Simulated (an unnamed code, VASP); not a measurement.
## BN: VASP beside the unnamed code

One calculation is typed for both programs; each brings its own data sets. How far apart do they land? The cell is taken from a series of runs on this material, whose earlier steps may have relaxed, scaled, displaced or heated it; both programs get it as it stands.

Program: the unnamed code. Level of theory: plane waves, with VASP 6.6.1 beside it; PBE. Results are calculated unless marked as measured.

**1. The structure**

The structure is trigonal, space group R3m (No. 160). Conventional cell: a = 2.614 Å, b = 2.614 Å, c = 6.257 Å, α = 90.00°, β = 90.00°, γ = 120.00°. Nearest to B lie 4 N at 1.56 to 1.60 Å. N has 4 B at 1.56 to 1.60 Å nearest. Farther neighbours and most contacts between anions are not listed.

**2. The unnamed code: zone-centre phonons, PBE, pair 1**

The unnamed code runs on its PAW soft_1 files.

Second derivatives magnify differences that forces hide, and they need a tight electronic threshold.

Input file input.yaml:

```yaml
crystal:
  lattice:
    - [-0.027963145, 1.8203205419, 1.8203205419]
    - [1.8203205419, -0.027963145, 1.8203205419]
    - [1.8203205419, 1.8203205419, -0.027963145]
  atoms:
    - { symbol: B, position: [-4.76105e-05, -4.76105e-05, -4.76105e-05] }
    - { symbol: "N", position: [0.2500476105, 0.2500476105, 0.2500476105] }
kpoints:
  mp_grid: { grid: [12, 12, 12] }
hamiltonian:
  xc: pbe
  pseudopotentials: { kind: paw, paw: { folder: soft_1 } }
scf:
  occupations: { method: fixed }
output:
  eigenvalues: true
phonons:
  method: dfpt
  dielectric: true
  rigid_motions: translations
```

Command:

```bash
> dft run input.yaml --threads 4 --pin off --max-ram 10240MiB --backend cpu --events-out ev --progress --plain --runs-dir out
```

Numbers of over 12 decimals in the logs are rounded to 6 here.

What it wrote:

```text
Engine: dft, x86_64-unknown-linux-gnu
Pseudopotentials: kind: paw
Pseudopotential: B, paw, valence charge 3, recommended cutoff 420 eV (normal), soft_1/B.paw
Pseudopotential: N, paw, valence charge 5, recommended cutoff 420 eV (normal), soft_1/N.paw
Functional definition: PBE
  parameter kappa = 0.804
  parameter beta = 0.066725
  exchange = pbe_x(kappa = kappa, mu = beta*pi^2/3)
  correlation = pbe_c(beta = beta)
Crystal: 2 atoms, lattice volume = 12.341 Å³
Basis set: ecut = 420 eV, 259 PW (Γ), exchange–correlation on 36×36×36 points (8 copies of the dense FFT grid, shifted against one another)
Bands: 8, of which v1, the nominal top of the filled ones, is band 4 counted from 1 (3 counted from 0)
Symmetry: 6 space group operations
k-points: 476 of 1728 (irreducible under 2 space group operations, time reversal used)
Non-local potential: B, projectors of the file, l = 0: 2, l = 1: 2, l = 2: 1
Non-local potential: N, projectors of the file, l = 0: 2, l = 1: 2, l = 2: 1
PAW form: soft (Blöchl's): semilocal exchange-correlation on the pseudo side does not see the compensation charge
PAW one-centre angular grid: B, 110 points (default); XC on 64 Gauss nodes
PAW one-centre angular grid: N, 110 points (default); XC on 64 Gauss nodes
Initial density: superposition of atomic densities (chi_scale 0.1, normalization cell, long waves kept (reshape's long-wave potential 0.00 eV rms))
Initial wavefunctions: pseudopotential atomic-orbital guess
Functional: x = pbe(κ = 0.804, μ = 0.219515), c = pbe(β = 0.066725)
SCF iter   1: F=—  HF=-542.842398 eV  |F-HF|=—  |Δ(HF+E_count)|=         —  Δρ=1.36e-1  dr2=1.90e0  ethr=3.10e-3  ⟨swp⟩=3.9  Hψ=21543  notcnv=0  defer=860
preconditioner: auto → none  [insulator: Δε(μ)=5.602 eV  Ē_g=19.685 eV  n_scr=0 (ndim 8)  ℏωp=29.9 eV  f_vac=0.000  ε∞_Penn≈3.3]
SCF iter   2: F=—  HF=-542.306241 eV  |F-HF|=—  |Δ(HF+E_count)|=   5.36e-1  Δρ=6.31e-2  dr2=2.71e-1  ethr=3.10e-3  ⟨swp⟩=2.0  Hψ=11231  notcnv=0  defer=107
SCF iter   3: F=—  HF=-542.254284 eV  |F-HF|=—  |Δ(HF+E_count)|=   5.20e-2  Δρ=2.30e-2  dr2=3.93e-2  ethr=3.10e-3  ⟨swp⟩=3.0  Hψ=6243  notcnv=0  defer=857
SCF iter   4: F=—  HF=-542.251093 eV  |F-HF|=—  |Δ(HF+E_count)|=   3.19e-3  Δρ=3.23e-3  dr2=5.17e-4  ethr=4.91e-4  ⟨swp⟩=3.0  Hψ=6654  notcnv=0  defer=940
SCF iter   5: F=—  HF=-542.251297 eV  |F-HF|=—  |Δ(HF+E_count)|=   2.03e-4  Δρ=2.91e-4  dr2=4.14e-6  ethr=6.46e-6  ⟨swp⟩=3.0  Hψ=6561  notcnv=0  defer=946
SCF iter   6: F=—  HF=-542.251298 eV  |F-HF|=—  |Δ(HF+E_count)|=   1.17e-6  Δρ=1.99e-5  dr2=1.29e-8  ethr=5.18e-8  ⟨swp⟩=2.8  Hψ=6140  notcnv=0  defer=20
SCF iter   7: F=—  HF=-542.251297 eV  |F-HF|=—  |Δ(HF+E_count)|=   1.98e-7  Δρ=2.34e-6  dr2=4.49e-10  ethr=1.61e-10  ⟨swp⟩=2.1  Hψ=5652  notcnv=0
SCF iter   8: F=-542.251297 eV  HF=-542.251297 eV  |F-HF|=1.14e-12  |Δ(HF+E_count)|=  2.25e-11  Δρ=2.04e-7  dr2=3.48e-12  ethr=1.25e-12  ⟨swp⟩=6.3  Hψ=19000  notcnv=0
SCF 1 converged in 8 iterations: F = -542.251297 eV  dr2 = 3.48e-12
  greatest PAW one-centre occupation: 0.785 electrons in one spin orbital (limit 2), on the N atom at site 1 (counted from 0), in its partial waves of l = 0
NSCF: frozen V_eff on 5 k-points
DFPT response loops at Γ: preconditioner auto → none (the input reference at scf.mixing.eps_inf says where Resta's filter doesn't serve); β = 0.50; Broyden in place of MSR1
SCF converged after 8 iterations
Free energy (F): -542.251297 eV
Harris-Foulkes:  -542.251297 eV  (|F-HF|=1.14e-12)
Internal energy: -542.251297 eV  (E = F + TS)
E sigma→0 (E₀):  -542.251297 eV
Fermi energy:    10.524357 eV
--- Per-component energies (eV) ---
  E_band       = 22.548276
  E_kinetic    = 181.101466
  E_local      = -163.459718  (includes V_loc(G=0)·N_el)
  E_nonlocal   = 42.021501
  E_hartree    = 50.213558
  E_xc         = -92.588639
  E_vxc        = -114.449706  (∫ρ·V_xc dr)
  E_paw        = -206.413356  (= ΣΔE_a)
  E_vpaw       = -23.093305  (= ΣTr[D̂ρ^β])
  E_aug_tail   = 0.000946  (compensation charges beyond the density's cutoff)
  E_ewald      = -353.127056
  E_smearing   = -0.000000  (= −TS)
  E_closure    = -0.000000  (closes the sum)
  Σ components = -542.251297   (vs F -542.251297, Δ=0.00e0)
--- Band table (eV; the first three rows and the last of 476) ---
  k-point 0: bands = ["-9.2679", "10.4501", "10.4501", "10.5244", "18.8984", "18.8984", "19.1898", "20.3977"]
  k-point 1: bands = ["-9.1066", "9.5509", "10.2874", "10.3480", "19.0742", "19.1543", "19.6234", "20.8183"]
  k-point 2: bands = ["-8.6294", "7.4958", "9.8903", "9.9316", "19.3917", "19.7572", "20.3084", "22.0472"]
  k-point 475: bands = ["-5.0672", "0.2400", "8.4489", "8.4489", "19.6477", "20.7866", "20.7866", "25.3421"]
--- Phonons (Γ-DFPT): 2 representative perturbations + reference, on 476 of 1728 k-points (Σ response iterations 6) ---
  k mesh reduced under 2 symmetry operations, with k and −k counted as one. Each operation leaves every solved perturbation unchanged. A smaller set is not considered because the run solves the response to a homogeneous field
  ASR residual: 1.078e-4 → 0.000e0 eV/Å²; symmetrization residual: 7.281e-7 eV/Å²
  ASR residual per site (eV/Å²): 8.17e-6 1.08e-4
  Γ frequencies (cm⁻¹): 0.00 0.00 0.00 957.22 957.22 1024.19
  ε∞ (high-frequency dielectric tensor):
        4.660956    -0.049498    -0.049498
       -0.049498     4.660956    -0.049498
       -0.049498    -0.049498     4.660956
  ε⁰ (static dielectric tensor: ions relaxed, cell fixed):
        7.216034    -0.197495    -0.197495
       -0.197495     7.216034    -0.197495
       -0.197495    -0.197495     7.216034
  ε⁰ − ε∞ (ionic part):
        2.555078    -0.147997    -0.147997
       -0.147997     2.555078    -0.147997
       -0.147997    -0.147997     2.555078
  softest optical mode at Γ: 957.22 cm⁻¹; the repairs (sum rule, projections) moved no ω² at Γ by more than (1.49 cm⁻¹)²
  Born effective charges Z* (e; rows j = field, columns β = displacement):
    site 0:
         1.93264   -0.01418   -0.01418
        -0.01418    1.93264   -0.01418
        -0.01418   -0.01418    1.93264
    site 1:
        -1.93264    0.01418    0.01418
         0.01418   -1.93264    0.01418
         0.01418    0.01418   -1.93264
  Z* charge neutrality: 2.531e-6 e pre-enforcement
  k-mesh period / interband length: 31.4 Å / 1.35 Å = 23.22 at k = (0.0000, 0.0000, 0.0000), direct gap 8.374 eV — 14 or more, which is no proof of convergence
  optical modes at Γ without the LO–TO term, one row a degenerate level:
      ω (cm⁻¹)  modes    IR ((D/Å)²/amu)
        957.22      2            28.6631
       1024.19      1            13.7119
  optical modes at Γ + LO–TO along q̂ = [1.0000, 0.0000, 0.0000]:
      ω (cm⁻¹)  modes    IR ((D/Å)²/amu)
        957.22      1            14.3315
        999.04      1            13.9889
       1221.02      1            14.0545
  optical modes at Γ + LO–TO along q̂ = [0.0000, 1.0000, 0.0000]:
      ω (cm⁻¹)  modes    IR ((D/Å)²/amu)
        957.22      1            14.3315
        999.04      1            13.9889
       1221.02      1            14.0545
  optical modes at Γ + LO–TO along q̂ = [0.0000, 0.0000, 1.0000]:
      ω (cm⁻¹)  modes    IR ((D/Å)²/amu)
        957.22      1            14.3315
        999.04      1            13.9889
       1221.02      1            14.0545
```

The job ended after 14 s (4 threads of Intel Xeon at 2.50GHz (Skylake/Cascade Lake), shared host; peak memory 0.47 GiB).

(Continued in part 2 of 3.)

[Lines on the potential files, build, host, timing and source positions are cut from VASP's logs without a mark.]

[Logs are printed without paths, hosts, clocks, repeated set-up lines and the standing remarks that a program may print on its own settings, such as how far it seeks lower states.]

[Hosts, paths, dates, database ids (printed as entryN), source tags and the programs' standing remarks are cut or masked in the printed files.]

[VASP runs that did not converge can be left out without a line of their own.]
